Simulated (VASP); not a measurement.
# ThTe (Pm-3m) in VASP: a series of runs

The runs below take ThTe through single point, with PBEsol, BLYP, LDA.

Program: VASP 6.6.1. These are calculated values, not measurements. Logs are shortened: lines on timing, memory, paths and dates and some standing lists are left out, and cuts for length are marked.

### 1 The cell of the first run

It takes space group Pm-3m (No. 221, cubic). Conventional cell: a = 3.838 Å, b = 3.838 Å, c = 3.838 Å, α = 90.00°, β = 90.00°, γ = 90.00°. Within 4.4 Å of Th (site symmetry m-3m) lie 8 Te at 3.32 Å and 6 Th at 3.84 Å. Within 4.4 Å of Te (site symmetry m-3m) lie 8 Th at 3.32 Å and 6 Te at 3.84 Å.

### 2 Single point, PBEsol

INCAR

```
SYSTEM = ThTe
ALGO = Normal
EDIFF = 1E-6
ENCUT = 500
GGA = PS
GGA_COMPAT = .FALSE.
ISIF = 2
ISMEAR = -1
LASPH = .TRUE.
LCHARG = .FALSE.
LMAXMIX = 6
LREAL = .FALSE.
LWAVE = .FALSE.
NBANDS = 16
NELM = 200
PREC = Accurate
SIGMA = 0.1
```

KPOINTS

```
k-points
0
G
  7 7 7
  0 0 0
```

POSCAR

```
ThTe
1.0
    3.8380000000      0.0000000000      0.0000000000
    0.0000000000      3.8380000000      0.0000000000
    0.0000000000      0.0000000000      3.8380000000
Th Te
1 1
Direct
    0.5000000000      0.5000000000      0.5000000000
    0.0000000000      0.0000000000      0.0000000000
```

Potentials or basis: VASP PAW PBE potentials, release 64 (Th, Te).

Launch:

```bash
cat potpaw_PBE.64/Th/POTCAR potpaw_PBE.64/Te/POTCAR > POTCAR
mpirun -np 1 vasp_std > vasp.out
```

OUTCAR:

```text
SYSTEM = ThTe
   EDIFF = 1E-6
   ENCUT = 500
   GGA = PS
   ISIF = 2
   ISMEAR = -1
   LASPH = .TRUE.
   LREAL = .FALSE.
   NELM = 200
   PREC = Accurate

 ion  position               nearest neighbor table
   1  0.500  0.500  0.500-   2 3.32   2 3.32   2 3.32   2 3.32   2 3.32   2 3.32   2 3.32   2 3.32

   2  0.000  0.000  0.000-   1 3.32   1 3.32   1 3.32   1 3.32   1 3.32   1 3.32   1 3.32   1 3.32

  LATTYP: Found a simple cubic cell.
 ALAT       =     3.8380000000

  Lattice vectors:

 A1 = (   3.8380000000,   0.0000000000,   0.0000000000)
 A2 = (   0.0000000000,   3.8380000000,   0.0000000000)
 A3 = (   0.0000000000,   0.0000000000,   3.8380000000)

Analysis of symmetry for initial positions (statically):
=====================================================================
 Subroutine PRICEL returns:
 Original cell was already a primitive cell.

 Routine SETGRP: Setting up the symmetry group for a
 simple cubic supercell.

 Subroutine GETGRP returns: Found 48 space group operations
 (whereof 48 operations were pure point group operations)
 out of a pool of 48 trial point group operations.

The static configuration has the point symmetry O_h .

Analysis of symmetry for dynamics (positions and initial velocities):
=====================================================================
 Subroutine PRICEL returns:
 Original cell was already a primitive cell.

 Routine SETGRP: Setting up the symmetry group for a
 simple cubic supercell.

 Subroutine GETGRP returns: Found 48 space group operations
 (whereof 48 operations were pure point group operations)
 out of a pool of 48 trial point group operations.

The dynamic configuration has the point symmetry O_h .

 Subroutine INISYM returns: Found 48 space group operations
 (whereof 48 operations are pure point group operations),
 and found     1 'primitive' translations

----------------------------------------------------------------------------------------

                                     Primitive cell

  volume of cell :      56.5347

  direct lattice vectors                    reciprocal lattice vectors
     3.838000000  0.000000000  0.000000000     0.260552371  0.000000000  0.000000000
     0.000000000  3.838000000  0.000000000     0.000000000  0.260552371  0.000000000
     0.000000000  0.000000000  3.838000000     0.000000000  0.000000000  0.260552371

  length of vectors
[... 76 lines left out ...]
   NELM   =    200;   NELMIN=  2; NELMDL= -5     # of ELM steps
   EDIFF  = 0.1E-05   stopping-criterion for ELM
   LREAL  =      F    real-space projection
   EDIFFG = 0.1E-04   stopping-criterion for IOM
   NSW    =      0    number of steps for IOM
   IBRION =     -1    ionic relax: 0-MD 1-quasi-New 2-CG
   NFREE  =      0    steps in history (QN), initial steepest desc. (CG)
   ISIF   =      2    stress and relaxation
   ISYM   =      2    0-nonsym 1-usesym 2-fastsym
   POTIM  = 0.5000    time-step for ionic-motion
   TEBEG  =    0.0;   TEEND  =   0.0 temperature during run
   PSTRESS=    0.0 pullay stress
   NELECT =      18.0000    total number of electrons
   NUPDOWN=      -1.0000    fix difference up-down
   EMIN   =  10.00;   EMAX   =-10.00  energy-range for DOS
   EFERMI =   0.00;   METHOD = LEGACY
   ISMEAR =    -1;   SIGMA  =   0.10  broadening in eV -4-tet -1-fermi 0-gaus
   EFERMI_NEDOS =   21; number of points for ismear=-14 and -15
   IALGO  =     38    algorithm
   IMIX   =      4    mixing-type and parameters
     AMIX     =   0.40;   BMIX     =  1.00
     AMIX_MAG =   1.60;   BMIX_MAG =  1.00
  volume/ion in A,a.u.               =      28.27       190.76
  Fermi-wavevector in a.u.,A,eV,Ry     =   1.117877  2.112481 17.002507  1.249649
  Thomas-Fermi vector in A             =   2.254503
   LORBIT       =      0    0 simple, 1 ext, 2 COOP (PROOUT), +10 PAW based schemes
   GGA     = PS    functional components
   LHFCALC =     F    Hartree Fock is set to
   AEXX    =    0.0000 exact exchange contribution
   IVDW    =     0    specifies the selected vdW correction
   LEPSILON=     F    determine dielectric tensor
   LRPA    =     F    only Hartree local field effects (RPA)
 non-spin polarized calculation
  energy-cutoff  :      500.00
  volume of cell :       56.53
 maximum number of plane-waves:      1448
 NGX is ok and might be reduce to    28
   NGX = 13   NGY = 13   NGZ = 13

 number of electron      17.9999999 magnetization

 Free energy of the ion-electron system (eV)
  ---------------------------------------------------
  ext. energy  EPLUGINS =         0.00000000
  ---------------------------------------------------
  free energy    TOTEN  =       -13.95344740 eV

  energy without entropy =      -13.91175279  energy(sigma->0) =      -13.93260010

 E-fermi :   9.3492     XC(G=0): -10.9220

 val. band max:        9.2324052421   @ k =   0.4286   0.2857   0.2857
 cond. band min:       9.3535308703   @ k =   0.2857   0.0000   0.0000
 fundamental gap:      0.1211256283
 Fermi energy:         9.3492241041

 k-point     1 :       0.0000    0.0000    0.0000
  band No.  band energies     occupation
      1     -30.9586      2.00000
      2      -8.6070      2.00000
      3      -8.6070      2.00000
      4      -8.6070      2.00000
      5      -3.9044      2.00000
      6       7.1033      2.00000
[... 357 lines left out ...]
      3      -9.1033      2.00000
      4      -9.1033      2.00000
      5      -2.1141      2.00000
      6       3.5086      2.00000
[... 8 lines left out ...]
     15      11.3944      0.00000
     16      12.3972      0.00000

------------------------ aborting loop because EDIFF is reached ----------------------------------------

  FORCE on cell =-STRESS in cart. coord.  units (eV):
  Direction    XX          YY          ZZ          XY          YZ          ZX
  --------------------------------------------------------------------------------------
  -------------------------------------------------------------------------------------
  Total       -0.8302693     -0.8302693     -0.8302693     -0.0000000     -0.0000000      0.0000000
  in kB      -23.5296055    -23.5296055    -23.5296055     -0.0000000     -0.0000000      0.0000000
  external PRESSURE =     -23.5296055 kB  Pullay stress =       0.0000000 kB

 VOLUME and BASIS-vectors are now :
 -----------------------------------------------------------------------------
  energy-cutoff  :      500.00
  volume of cell :       56.53
      direct lattice vectors                 reciprocal lattice vectors
     3.838000000  0.000000000  0.000000000     0.260552371  0.000000000  0.000000000
     0.000000000  3.838000000  0.000000000     0.000000000  0.260552371  0.000000000
     0.000000000  0.000000000  3.838000000     0.000000000  0.000000000  0.260552371

 POSITION                                       TOTAL-FORCE (eV/Angst)
 -----------------------------------------------------------------------------------
      1.91900      1.91900      1.91900         0.000000      0.000000      0.000000
      0.00000      0.00000      0.00000         0.000000      0.000000      0.000000
 -----------------------------------------------------------------------------------
    total drift:                               -0.000000      0.000000      0.000000

  FREE ENERGIE OF THE ION-ELECTRON SYSTEM (eV)
  ---------------------------------------------------
  free  energy   TOTEN  =       -13.9534473968 eV

  energy  without entropy=      -13.9117527940  energy(sigma->0) =      -13.93260010
```

OSZICAR:

```text
N       E                     dE             d eps       ncg     rms          rms(c)
DAV:   1     0.125128553358E+03    0.12513E+03   -0.70611E+03   640   0.954E+02
DAV:   2    -0.130230291530E+01   -0.12643E+03   -0.12239E+03   720   0.221E+02
DAV:   3    -0.141422137211E+02   -0.12840E+02   -0.12351E+02   984   0.700E+01
DAV:   4    -0.147428633183E+02   -0.60065E+00   -0.60016E+00   968   0.136E+01
DAV:   5    -0.147566286778E+02   -0.13765E-01   -0.13764E-01   960   0.159E+00    0.244E+01
DAV:   6    -0.140590057735E+02    0.69762E+00   -0.15738E+00   984   0.682E+00    0.176E+01
DAV:   7    -0.140002367935E+02    0.58769E-01   -0.16388E+00  1056   0.705E+00    0.457E+00
DAV:   8    -0.139688854969E+02    0.31351E-01   -0.68388E-01  1016   0.470E+00    0.671E-01
DAV:   9    -0.139545215057E+02    0.14364E-01   -0.14050E-01   952   0.205E+00    0.391E-01
DAV:  10    -0.139535473647E+02    0.97414E-03   -0.53541E-03   872   0.510E-01    0.327E-01
DAV:  11    -0.139535400512E+02    0.73135E-05   -0.19453E-04   992   0.886E-02    0.128E-01
DAV:  12    -0.139534506078E+02    0.89443E-04   -0.83776E-04   992   0.158E-01    0.460E-02
DAV:  13    -0.139534475914E+02    0.30164E-05   -0.46413E-05   888   0.471E-02    0.202E-02
DAV:  14    -0.139534473968E+02    0.19455E-06   -0.36966E-06   960   0.111E-02
   1 F= -.13953447E+02 E0= -.13932600E+02  d E =-.416946E-01
```

Wall time 26 s (1 thread of Intel Xeon 8259CL, shared host); peak memory 0.17 GiB.

Results:

- Free energy: -13.9534 eV
- Pressure: -2.4 GPa
- Band gap on the k mesh: zero (band 9 reaches 10.56 eV, above the bottom of band 10 at 7.22 eV)

Caveat: the PAW data sets were made with another functional, which shifts forces and pressure a little; spin-orbit coupling is left out, which moves the levels of the heavy elements.

### 3 Single point, BLYP

INCAR

```
PREC     = Accurate       # precision mode
ENCUT    = 500            # plane-wave cutoff, eV
EDIFF    = 1E-6           # SCF threshold, eV
ISMEAR   = -1             # smearing method
SIGMA    = 0.1            # smearing width, eV
LREAL    = False          # projectors in reciprocal space
LASPH    = True           # aspherical terms in the spheres
NELM     = 200            # most SCF steps
ALGO     = Normal         # electronic algorithm
ISIF     = 2              # what is computed and relaxed
LWAVE    = False          # write WAVECAR
LCHARG   = False          # write CHGCAR
GGA      = B5             # functional
ALDAX    = 1.0          
AGGAX    = 1.0          
AGGAC    = 1.0          
ALDAC    = 0.0          
NBANDS   = 16             # bands
GGA_COMPAT= False        
LMAXMIX  = 6              # l up to which the mixer works
```

KPOINTS

```
regular mesh
0
Gamma
  7 7 7
```

POSCAR is that of step 2.

Potentials or basis: VASP PAW PBE potentials, release 64 (Th, Te).

Launch:

```bash
cat potpaw_PBE.64/Th/POTCAR potpaw_PBE.64/Te/POTCAR > POTCAR
mpirun -np 1 vasp_std > vasp.out
```

OUTCAR:

```text
PREC = Accurate
   ENCUT = 500
   EDIFF = 1E-6
   ISMEAR = -1
   LREAL = False
   LASPH = True
   NELM = 200
   ISIF = 2
   GGA = B5

 ion  position               nearest neighbor table
   1  0.500  0.500  0.500-   2 3.32   2 3.32   2 3.32   2 3.32   2 3.32   2 3.32   2 3.32   2 3.32

   2  0.000  0.000  0.000-   1 3.32   1 3.32   1 3.32   1 3.32   1 3.32   1 3.32   1 3.32   1 3.32

  LATTYP: Found a simple cubic cell.
 ALAT       =     3.8380000000

  Lattice vectors:

 A1 = (   3.8380000000,   0.0000000000,   0.0000000000)
 A2 = (   0.0000000000,   3.8380000000,   0.0000000000)
 A3 = (   0.0000000000,   0.0000000000,   3.8380000000)

Analysis of symmetry for initial positions (statically):
=====================================================================
 Subroutine PRICEL returns:
 Original cell was already a primitive cell.

 Routine SETGRP: Setting up the symmetry group for a
 simple cubic supercell.

 Subroutine GETGRP returns: Found 48 space group operations
 (whereof 48 operations were pure point group operations)
 out of a pool of 48 trial point group operations.

The static configuration has the point symmetry O_h .

Analysis of symmetry for dynamics (positions and initial velocities):
=====================================================================
 Subroutine PRICEL returns:
 Original cell was already a primitive cell.

 Routine SETGRP: Setting up the symmetry group for a
 simple cubic supercell.

 Subroutine GETGRP returns: Found 48 space group operations
 (whereof 48 operations were pure point group operations)
 out of a pool of 48 trial point group operations.

The dynamic configuration has the point symmetry O_h .

 Subroutine INISYM returns: Found 48 space group operations
 (whereof 48 operations are pure point group operations),
 and found     1 'primitive' translations

----------------------------------------------------------------------------------------

[... 106 lines left out ...]
     AMIX     =   0.40;   BMIX     =  1.00
     AMIX_MAG =   1.60;   BMIX_MAG =  1.00
  volume/ion in A,a.u.               =      28.27       190.76
  Fermi-wavevector in a.u.,A,eV,Ry     =   1.117877  2.112481 17.002507  1.249649
  Thomas-Fermi vector in A             =   2.254503
   LORBIT       =      0    0 simple, 1 ext, 2 COOP (PROOUT), +10 PAW based schemes
   GGA     = B5    functional components
   LHFCALC =     F    Hartree Fock is set to
   AEXX    =    0.0000 exact exchange contribution
   IVDW    =     0    specifies the selected vdW correction
   LEPSILON=     F    determine dielectric tensor
   LRPA    =     F    only Hartree local field effects (RPA)
 non-spin polarized calculation
  energy-cutoff  :      500.00
  volume of cell :       56.53
 maximum number of plane-waves:      1448
 NGX is ok and might be reduce to    28
   NGX = 13   NGY = 13   NGZ = 13

 number of electron      17.9999999 magnetization

 Free energy of the ion-electron system (eV)
  ---------------------------------------------------
  ext. energy  EPLUGINS =         0.00000000
  ---------------------------------------------------
  free energy    TOTEN  =       -10.48495531 eV

  energy without entropy =      -10.43730961  energy(sigma->0) =      -10.46113246

 E-fermi :  10.0699     XC(G=0): -10.1622

 val. band max:       10.0450088713   @ k =   0.2857   0.0000   0.0000
 cond. band min:      10.1879190920   @ k =   0.2857   0.1429   0.0000
 fundamental gap:      0.1429102207
 Fermi energy:        10.0698810115

 k-point     1 :       0.0000    0.0000    0.0000
  band No.  band energies     occupation
      1     -30.1843      2.00000
      2      -7.9491      2.00000
      3      -7.9491      2.00000
      4      -7.9491      2.00000
      5      -3.2011      2.00000
      6       7.8660      2.00000
[... 357 lines left out ...]
      3      -8.4412      2.00000
      4      -8.4412      2.00000
      5      -1.4927      2.00000
      6       4.2940      2.00000
[... 8 lines left out ...]
     15      11.9273      0.00000
     16      13.1892      0.00000

------------------------ aborting loop because EDIFF is reached ----------------------------------------

  FORCE on cell =-STRESS in cart. coord.  units (eV):
  Direction    XX          YY          ZZ          XY          YZ          ZX
  --------------------------------------------------------------------------------------
  -------------------------------------------------------------------------------------
  Total        2.6341849      2.6341849      2.6341849     -0.0000000     -0.0000000      0.0000000
  in kB       74.6520818     74.6520818     74.6520818     -0.0000000     -0.0000000      0.0000000
  external PRESSURE =      74.6520818 kB  Pullay stress =       0.0000000 kB

 VOLUME and BASIS-vectors are now :
 -----------------------------------------------------------------------------
  energy-cutoff  :      500.00
  volume of cell :       56.53
      direct lattice vectors                 reciprocal lattice vectors
     3.838000000  0.000000000  0.000000000     0.260552371  0.000000000  0.000000000
     0.000000000  3.838000000  0.000000000     0.000000000  0.260552371  0.000000000
     0.000000000  0.000000000  3.838000000     0.000000000  0.000000000  0.260552371

 POSITION                                       TOTAL-FORCE (eV/Angst)
 -----------------------------------------------------------------------------------
      1.91900      1.91900      1.91900         0.000000      0.000000      0.000000
      0.00000      0.00000      0.00000         0.000000      0.000000      0.000000
 -----------------------------------------------------------------------------------
    total drift:                                0.000000      0.000000      0.000000

  FREE ENERGIE OF THE ION-ELECTRON SYSTEM (eV)
  ---------------------------------------------------
  free  energy   TOTEN  =       -10.4849553126 eV

  energy  without entropy=      -10.4373096056  energy(sigma->0) =      -10.46113246
```

OSZICAR:

```text
N       E                     dE             d eps       ncg     rms          rms(c)
DAV:   1     0.129062795947E+03    0.12906E+03   -0.70766E+03   640   0.954E+02
DAV:   2     0.198143690659E+01   -0.12708E+03   -0.12300E+03   720   0.222E+02
DAV:   3    -0.106368304815E+02   -0.12618E+02   -0.12165E+02   968   0.697E+01
DAV:   4    -0.113289819438E+02   -0.69215E+00   -0.69160E+00  1024   0.141E+01
DAV:   5    -0.113365938044E+02   -0.76119E-02   -0.76105E-02   952   0.127E+00    0.228E+01
DAV:   6    -0.105742499972E+02    0.76234E+00   -0.19192E+00   976   0.725E+00    0.168E+01
DAV:   7    -0.105175538769E+02    0.56696E-01   -0.14138E+00  1040   0.662E+00    0.510E+00
DAV:   8    -0.104965158909E+02    0.21038E-01   -0.56776E-01   992   0.424E+00    0.513E-01
DAV:   9    -0.104861816151E+02    0.10334E-01   -0.12531E-01   984   0.178E+00    0.386E-01
DAV:  10    -0.104849143366E+02    0.12673E-02   -0.10658E-02   992   0.658E-01    0.216E-01
DAV:  11    -0.104849607571E+02   -0.46420E-04   -0.22438E-04   864   0.112E-01    0.114E-01
DAV:  12    -0.104849524088E+02    0.83483E-05   -0.14616E-05   832   0.253E-02    0.393E-02
DAV:  13    -0.104849551218E+02   -0.27130E-05   -0.63132E-06   968   0.166E-02    0.476E-03
DAV:  14    -0.104849553126E+02   -0.19082E-06   -0.56170E-07   536   0.565E-03
   1 F= -.10484955E+02 E0= -.10461132E+02  d E =-.476457E-01
```

Wall time 49 s (1 thread of Intel Xeon 8259CL, shared host); peak memory 0.17 GiB.

Results:

| Quantity | Value |
| --- | --- |
| Free energy | -10.4850 eV |
| Pressure | 7.5 GPa |
| Band gap on the k mesh | zero (band 9 reaches 11.17 eV, above the bottom of band 10 at 7.91 eV) |

Caveat: the PAW data sets were made with another functional, which shifts forces and pressure a little; spin-orbit coupling is left out, which moves the levels of the heavy elements.

### 4 Single point, LDA

INCAR

```
PREC = Accurate
ENCUT = 500
EDIFF = 1E-6
ISMEAR = -1
SIGMA = 0.1
LREAL = False
LASPH = True
NELM = 200
ALGO = Normal
ISIF = 2
LWAVE = False
LCHARG = False
GGA = CA
NBANDS = 16
GGA_COMPAT = False
LMAXMIX = 6
```

KPOINTS

```
Automatic mesh
0
Gamma
  7 7 7
```

POSCAR is that of step 3.

Potentials or basis: VASP PAW LDA potentials, release 64 (Th, Te).

Launch:

```bash
cat potpaw_LDA.64/Th/POTCAR potpaw_LDA.64/Te/POTCAR > POTCAR
mpirun -np 1 vasp_std > vasp.out
```

It took 25 s on 1 thread of Intel Xeon 8259CL, shared host; peak memory 0.16 GiB.

The run converged. Its results:

```
Free energy            : -14.3368 eV
Pressure               : -3.9 GPa
Band gap on the k mesh : zero (band 9 reaches 10.41 eV, above the bottom of band 10 at 7.16 eV)
```

Levels at points of the mesh, in eV from the Fermi level:
```
           k point  band 7  band 8  band 9  band 10  band 11  band 12
(0.00, 0.00, 0.00)   -2.19   -2.12   -2.12    -2.12     1.16     1.16
```

Caveat: spin-orbit coupling is left out, which moves the levels of the heavy elements.

### 5 The runs side by side

| level | potentials or basis | gap on the mesh (eV) | pressure (GPa) |
| --- | --- | --- | --- |
| PBEsol | VASP PAW PBE potentials, release 64 (Th, Te) | none | -2.4 |
| BLYP | VASP PAW PBE potentials, release 64 (Th, Te) | none | 7.5 |
| LDA | VASP PAW LDA potentials, release 64 (Th, Te) | none | -3.9 |

Alike in all rows: task single point; no spin polarisation; cell as given; k mesh 7 × 7 × 7; cutoff (eV) 500; smearing fermi-dirac 0.1 eV.

Caveats: spin-orbit coupling is left out, which moves the levels of the heavy elements; the PAW data sets were made with another functional, which shifts forces and pressure a little (some runs).

Absolute energies hang on the potentials; compare differences alone.
